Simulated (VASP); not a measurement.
A run of VASP 6.6.1:

The input INCAR:

```
  PREC = Accurate
  ENCUT = 600
  EDIFF = 1E-7
  ISMEAR = -1
  SIGMA = 0.05
  LREAL = F
  LASPH = T
  NELM = 80
  ALGO = Normal
  ISIF = 3
  LWAVE = F
  LCHARG = F
  GGA = RE
  IBRION = 2
  NSW = 60
  EDIFFG = -0.01
```

KPOINTS

```
Automatic mesh
0
Gamma
  7 7 7
```

POSCAR

```
In2Au
1.0
    0.0000000000      3.2510000000      3.2510000000
    3.2510000000      0.0000000000      3.2510000000
    3.2510000000      3.2510000000      0.0000000000
Au In
1 2
Direct
    0.0000000000      0.0000000000      0.0000000000
    0.7500000000      0.7500000000      0.7500000000
    0.2500000000      0.2500000000      0.2500000000
```

Potentials or basis: VASP PAW PBE potentials, release 64 (Au, In_d).

Run with:

```sh
$ cat potpaw_PBE.64/Au/POTCAR potpaw_PBE.64/In_d/POTCAR > POTCAR
$ mpirun -np 1 vasp_std > vasp.out
```

Hardware: 1 thread of Intel(R) Xeon(R) Platinum 8488C (Sapphire Rapids), with other jobs on the host.

Task: Estimate the wall time of this run.

Result: Wall time 2.3 min on 1 thread of Intel(R) Xeon(R) Platinum 8488C (Sapphire Rapids) (shared host), peak memory 0.26 GiB. Counts: scf iterations 40, k points 20, ion steps 3.
